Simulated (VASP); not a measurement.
# GdSF (P4/nmm) in VASP: single point with PBEsol+U

Aim: the single point of GdSF with PBEsol+U.

Program: VASP 6.6.1. These are calculated values, not measurements. Logs are shortened: lines on timing, memory, paths and dates and some standing lists are left out, and cuts for length are marked.

## (1) The cell of the first run

It takes space group P4/nmm (No. 129, tetragonal). Conventional cell: a = 3.830 Å, b = 3.830 Å, c = 6.853 Å, α = 90.00°, β = 90.00°, γ = 90.00°. Gd (site symmetry 4mm) has 4 F at 2.48 Å and 5 S at 2.84 to 2.85 Å within 3.3 Å. Within 4.1 Å of S (site symmetry 4mm) lie 6 Gd at 2.84 to 4.01 Å and 4 F at 3.10 Å and 8 S at 3.36 to 3.83 Å. F (site symmetry -4m2) has 4 Gd at 2.48 Å and 4 F at 2.71 Å and 4 S at 3.10 Å within 3.3 Å.

## (2) Single point, PBEsol+U, collinear spin, antiferromagnetic start

The input, INCAR:

```
PREC = Accurate
ENCUT = 520
EDIFF = 1E-6
ISMEAR = 0
SIGMA = 0.05
LREAL = F
LASPH = T
NELM = 150
ALGO = Normal
ISIF = 2
LWAVE = F
LCHARG = T
ISPIN = 2
MAGMOM = 7 -7 0 0 0 0
LORBIT = 11
LMAXMIX = 6
LDAU = T
LDAUTYPE = 2
LDAUL = 3 -1 -1
LDAUU = 1 0 0
LDAUJ = 0 0 0
LDAUPRINT = 1
GGA = PS
LELF = T
LVHAR = T
NBANDS = 44
```

The input, KPOINTS:

```
regular mesh
0
Gamma
  5 5 3
```

The input, POSCAR:

```
GdSF
1.0
    3.8297005400      0.0000000000      0.0000000000
    0.0000000000      3.8297005400      0.0000000000
    0.0000000000      0.0000000000      6.8529009700
Gd S F
2 2 2
Direct
    0.5000000000      0.0000000000      0.2295000000
    0.0000000000      0.5000000000      0.7705000000
    0.5000000000      0.0000000000      0.6450000000
    0.0000000000      0.5000000000      0.3550000000
    0.0000000000      0.0000000000      0.0000000000
    0.5000000000      0.5000000000      0.0000000000
```

Potentials or basis: VASP PAW PBE potentials, release 64 (Gd, S, F).

Run with:

```sh
$ cat potpaw_PBE.64/Gd/POTCAR potpaw_PBE.64/S/POTCAR potpaw_PBE.64/F/POTCAR > POTCAR
$ mpirun -np 1 vasp_std > vasp.out
```

OUTCAR:

```text
PREC = Accurate
   ENCUT = 520
   EDIFF = 1E-6
   ISMEAR = 0
   LREAL = F
   LASPH = T
   NELM = 150
   ISIF = 2
   ISPIN = 2
   LORBIT = 11
   GGA = PS

 ion  position               nearest neighbor table
   1  0.500  0.000  0.230-   5 2.48   6 2.48   6 2.48   5 2.48   4 2.84   4 2.84   4 2.84   4 2.84
                             3 2.85
   2  0.000  0.500  0.770-   5 2.48   6 2.48   5 2.48   6 2.48   3 2.84   3 2.84   3 2.84   3 2.84
                             4 2.85
   3  0.500  0.000  0.645-   2 2.84   2 2.84   2 2.84   2 2.84   1 2.85
   4  0.000  0.500  0.355-   1 2.84   1 2.84   1 2.84   1 2.84   2 2.85
   5  0.000  0.000  0.000-   1 2.48   2 2.48   2 2.48   1 2.48
   6  0.500  0.500  0.000-   1 2.48   2 2.48   1 2.48   2 2.48

  LATTYP: Found a simple tetragonal cell.
 ALAT       =     3.8297005400
 C/A-ratio  =     1.7894090931

  Lattice vectors:

 A1 = (   3.8297005400,   0.0000000000,   0.0000000000)
 A2 = (   0.0000000000,   3.8297005400,   0.0000000000)
 A3 = (   0.0000000000,   0.0000000000,   6.8529009700)

Analysis of symmetry for initial positions (statically):
=====================================================================
 Subroutine PRICEL returns:
 Original cell was already a primitive cell.

 Routine SETGRP: Setting up the symmetry group for a
 simple tetragonal supercell.

 Subroutine GETGRP returns: Found 16 space group operations
 (whereof  8 operations were pure point group operations)
 out of a pool of 16 trial point group operations.

The static configuration has the point symmetry D_2d.
 The point group associated with its full space group is D_4h.

Analysis of symmetry for dynamics (positions and initial velocities):
=====================================================================
 Subroutine PRICEL returns:
 Original cell was already a primitive cell.

 Routine SETGRP: Setting up the symmetry group for a
 simple tetragonal supercell.

 Subroutine GETGRP returns: Found 16 space group operations
 (whereof  8 operations were pure point group operations)
 out of a pool of 16 trial point group operations.

The dynamic configuration has the point symmetry D_2d.
 The point group associated with its full space group is D_4h.

Analysis of structural, dynamic, and magnetic symmetry:
=====================================================================
 Subroutine PRICEL returns:
 Original cell was already a primitive cell.

 Routine SETGRP: Setting up the symmetry group for a
 simple tetragonal supercell.

 Subroutine GETGRP returns: Found 16 space group operations
 (whereof  8 operations were pure point group operations)
 out of a pool of 16 trial point group operations.

The overall configuration has the point symmetry D_2d.
 The point group associated with its full space group is D_4h.

 Subroutine INISYM returns: Found 16 space group operations
 (whereof  8 operations are pure point group operations),
 and found     1 'primitive' translations

[... 193 lines left out ...]
  0.0000 -0.0000 -0.0000  0.9910 -0.0000  0.0000  0.0000
 -0.0000 -0.0000 -0.0000 -0.0000  0.9902 -0.0000  0.0007
  0.0000  0.0000 -0.0000  0.0000 -0.0000  0.9922 -0.0000
  0.0000 -0.0000 -0.0000  0.0000  0.0007 -0.0000  0.9897

 occupancies and eigenvectors

  o =  0.0048  v =  0.0000 -0.0000  0.0000 -0.0000  0.8237 -0.0000 -0.5670  0.0000  0.0000  0.0000  0.0000  0.0000  0.0000  0.0000      0.0000  0.0000  0.0000  0.0000  0.0000  0.0000  0.0000  0.0000  0.0000  0.0000  0.0000  0.0000  0.0000  0.0000
  o =  0.0048  v = -0.5670  0.0000 -0.8237 -0.0000  0.0000 -0.0000 -0.0000  0.0000  0.0000  0.0000  0.0000  0.0000  0.0000  0.0000      0.0000  0.0000  0.0000  0.0000  0.0000  0.0000  0.0000  0.0000  0.0000  0.0000  0.0000  0.0000  0.0000  0.0000
  o =  0.0108  v = -0.0000  0.0000 -0.0000  0.0000  0.0000  1.0000  0.0000  0.0000  0.0000  0.0000  0.0000  0.0000  0.0000  0.0000      0.0000  0.0000  0.0000  0.0000  0.0000  0.0000  0.0000  0.0000  0.0000  0.0000  0.0000  0.0000  0.0000  0.0000
  o =  0.0115  v = -0.0000 -1.0000 -0.0000 -0.0000 -0.0000  0.0000 -0.0000  0.0000  0.0000  0.0000  0.0000  0.0000  0.0000  0.0000      0.0000  0.0000  0.0000  0.0000  0.0000  0.0000  0.0000  0.0000  0.0000  0.0000  0.0000  0.0000  0.0000  0.0000
  o =  0.0174  v = -0.0000  0.0000  0.0000  0.0000 -0.5670  0.0000 -0.8237  0.0000  0.0000  0.0000  0.0000  0.0000  0.0000  0.0000      0.0000  0.0000  0.0000  0.0000  0.0000  0.0000  0.0000  0.0000  0.0000  0.0000  0.0000  0.0000  0.0000  0.0000
  o =  0.0174  v =  0.8237 -0.0000 -0.5670 -0.0000 -0.0000  0.0000 -0.0000  0.0000  0.0000  0.0000  0.0000  0.0000  0.0000  0.0000      0.0000  0.0000  0.0000  0.0000  0.0000  0.0000  0.0000  0.0000  0.0000  0.0000  0.0000  0.0000  0.0000  0.0000
  o =  0.0190  v =  0.0000 -0.0000 -0.0000  1.0000  0.0000 -0.0000  0.0000  0.0000  0.0000  0.0000  0.0000  0.0000  0.0000  0.0000      0.0000  0.0000  0.0000  0.0000  0.0000  0.0000  0.0000  0.0000  0.0000  0.0000  0.0000  0.0000  0.0000  0.0000
  o =  0.9892  v =  0.0000  0.0000  0.0000  0.0000  0.0000  0.0000  0.0000 -0.8171  0.0000 -0.5765  0.0000 -0.0000  0.0000  0.0000      0.0000  0.0000  0.0000  0.0000  0.0000  0.0000  0.0000  0.0000  0.0000  0.0000  0.0000  0.0000  0.0000  0.0000
  o =  0.9892  v =  0.0000  0.0000  0.0000  0.0000  0.0000  0.0000  0.0000  0.0000 -0.0000  0.0000 -0.0000 -0.5765 -0.0000  0.8171      0.0000  0.0000  0.0000  0.0000  0.0000  0.0000  0.0000  0.0000  0.0000  0.0000  0.0000  0.0000  0.0000  0.0000
  o =  0.9905  v =  0.0000  0.0000  0.0000  0.0000  0.0000  0.0000  0.0000  0.0000  1.0000  0.0000  0.0000 -0.0000  0.0000 -0.0000      0.0000  0.0000  0.0000  0.0000  0.0000  0.0000  0.0000  0.0000  0.0000  0.0000  0.0000  0.0000  0.0000  0.0000
  o =  0.9908  v =  0.0000  0.0000  0.0000  0.0000  0.0000  0.0000  0.0000 -0.5765  0.0000  0.8171 -0.0000  0.0000 -0.0000 -0.0000      0.0000  0.0000  0.0000  0.0000  0.0000  0.0000  0.0000  0.0000  0.0000  0.0000  0.0000  0.0000  0.0000  0.0000
  o =  0.9908  v =  0.0000  0.0000  0.0000  0.0000  0.0000  0.0000  0.0000  0.0000 -0.0000 -0.0000  0.0000 -0.8171 -0.0000 -0.5765      0.0000  0.0000  0.0000  0.0000  0.0000  0.0000  0.0000  0.0000  0.0000  0.0000  0.0000  0.0000  0.0000  0.0000
  o =  0.9910  v =  0.0000  0.0000  0.0000  0.0000  0.0000  0.0000  0.0000  0.0000  0.0000 -0.0000 -1.0000 -0.0000  0.0000 -0.0000      0.0000  0.0000  0.0000  0.0000  0.0000  0.0000  0.0000  0.0000  0.0000  0.0000  0.0000  0.0000  0.0000  0.0000
  o =  0.9922  v =  0.0000  0.0000  0.0000  0.0000  0.0000  0.0000  0.0000  0.0000  0.0000 -0.0000 -0.0000  0.0000 -1.0000 -0.0000      0.0000  0.0000  0.0000  0.0000  0.0000  0.0000  0.0000  0.0000  0.0000  0.0000  0.0000  0.0000  0.0000  0.0000

 number of electron      62.0000017 magnetization      -0.0000000

 Free energy of the ion-electron system (eV)
  ---------------------------------------------------
  ext. energy  EPLUGINS =         0.00000000
  ---------------------------------------------------
  free energy    TOTEN  =       -54.88511830 eV

  energy without entropy =      -54.88511830  energy(sigma->0) =      -54.88511830

 E-fermi :   4.1172     XC(G=0): -11.0866

 val. band max:        3.8287278548   @ k =   0.0000   0.0000   0.0000
 cond. band min:       5.0471557812   @ k =   0.0000   0.0000   0.0000
 fundamental gap:      1.2184279264
 Fermi energy:         4.1172016755

 spin component 1

 k-point     1 :       0.0000    0.0000    0.0000
  band No.  band energies     occupation
      1     -40.4450      1.00000
      2     -37.3378      1.00000
      3     -20.3802      1.00000
      4     -19.4240      1.00000
      5     -17.7309      1.00000
      6     -17.7309      1.00000
[... 541 lines left out ...]
     42       9.3420      0.00000
     43       9.9005      0.00000
 Fermi energy:         4.1172016755

 spin component 2

 k-point     1 :       0.0000    0.0000    0.0000
  band No.  band energies     occupation
      1     -40.4450      1.00000
      2     -37.3378      1.00000
      3     -20.3802      1.00000
      4     -19.4240      1.00000
      5     -17.7309      1.00000
      6     -17.7309      1.00000
[... 541 lines left out ...]
     42       9.3421      0.00000
     43       9.8985      0.00000
 [bands above 43 left out]

------------------------ aborting loop because EDIFF is reached ----------------------------------------

  FORCE on cell =-STRESS in cart. coord.  units (eV):
  Direction    XX          YY          ZZ          XY          YZ          ZX
  --------------------------------------------------------------------------------------
  -------------------------------------------------------------------------------------
  Total       -1.7949426     -1.7949426     -1.5829457      0.0000000      0.0000000      0.0000000
  in kB      -28.6125821    -28.6125821    -25.2332112      0.0000000      0.0000000      0.0000000
  external PRESSURE =     -27.4861251 kB  Pullay stress =       0.0000000 kB

 VOLUME and BASIS-vectors are now :
 -----------------------------------------------------------------------------
  energy-cutoff  :      520.00
  volume of cell :      100.51
      direct lattice vectors                 reciprocal lattice vectors
     3.829700540  0.000000000  0.000000000     0.261117022  0.000000000  0.000000000
     0.000000000  3.829700540  0.000000000     0.000000000  0.261117022  0.000000000
     0.000000000  0.000000000  6.852900970     0.000000000  0.000000000  0.145923603

 POSITION                                       TOTAL-FORCE (eV/Angst)
 -----------------------------------------------------------------------------------
      1.91485      0.00000      1.57274         0.000000      0.000000     -0.029693
      0.00000      1.91485      5.28016        -0.000000      0.000000      0.029693
      1.91485      0.00000      4.42012        -0.000000     -0.000000     -0.016905
      0.00000      1.91485      2.43278        -0.000000      0.000000      0.016905
      0.00000      0.00000      0.00000        -0.000000      0.000000      0.000000
      1.91485      1.91485      0.00000        -0.000000     -0.000000      0.000000
 -----------------------------------------------------------------------------------
    total drift:                                0.000000      0.000000      0.000000

  FREE ENERGIE OF THE ION-ELECTRON SYSTEM (eV)
  ---------------------------------------------------
  free  energy   TOTEN  =       -54.8851183007 eV

  energy  without entropy=      -54.8851183007  energy(sigma->0) =      -54.88511830

 total charge

# of ion       s       p       d       f       tot
--------------------------------------------------
    1        2.017   5.620   0.424   7.012  15.073
    2        2.017   5.620   0.424   7.012  15.073
    3        1.316   2.449   0.000   0.000   3.764
    4        1.316   2.449   0.000   0.000   3.764
    5        1.735   4.353   0.000   0.000   6.088
    6        1.735   4.353   0.000   0.000   6.088
--------------------------------------------------
tot         10.136  24.843   0.847  14.024  49.849

 magnetization (x)

# of ion       s       p       d       f       tot
--------------------------------------------------
    1       -0.006  -0.078   0.046   6.843   6.806
    2        0.006   0.078  -0.046  -6.843  -6.806
    3        0.001   0.008   0.000   0.000   0.009
    4       -0.001  -0.008   0.000   0.000  -0.009
    5        0.000   0.000   0.000   0.000   0.000
    6        0.000   0.000   0.000   0.000   0.000
--------------------------------------------------
tot          0.000   0.000  -0.000   0.000  -0.000
```

Run time: 1.9 min. Hardware: 1 thread of Intel Xeon 6975P-C (Granite Rapids), shared host; peak memory 0.28 GiB.

Results:

| Item | Value |
| --- | --- |
| Free energy | -54.8851 eV |
| Pressure | -2.7 GPa |
| Largest force | 0.030 eV/Å |
| Band gap on the k mesh | 1.22 eV |
| Net moment | 0.00 μB per cell |
| Site moments | Gd +6.81, -6.81; S +0.01, -0.01; F +0.00 μB |
| Valence electrons inside the program's atomic spheres | Gd 15.07; S 3.76; F 6.09 |

Forces in eV/Å, atoms in the order of the input:
```
Gd   0.000  0.000 -0.030
Gd   0.000  0.000  0.030
S    0.000  0.000 -0.017
S    0.000  0.000  0.017
F    0.000  0.000  0.000
F    0.000  0.000  0.000
```

Stress tensor (GPa, compression positive):
```
-2.86  0.00  0.00
 0.00 -2.86  0.00
 0.00  0.00 -2.52
```

Eigenvalues of the final occupation matrices:
| site | spin | trace | eigenvalues |
| --- | --- | --- | --- |
| site 1 f | 1 | 6.93 | 0.99 0.99 0.99 0.99 0.99 0.99 0.99 |
| site 1 f | 2 | 0.09 | 0.00 0.00 0.01 0.01 0.02 0.02 0.02 |
| site 2 f | 1 | 0.09 | 0.00 0.00 0.01 0.01 0.02 0.02 0.02 |
| site 2 f | 2 | 6.93 | 0.99 0.99 0.99 0.99 0.99 0.99 0.99 |

Caveat: the PAW data sets were made with another functional, which shifts forces and pressure a little; spin-orbit coupling is left out, which moves the levels of the heavy elements; an odd mesh through Γ misses points on the zone boundary, where band edges can lie.
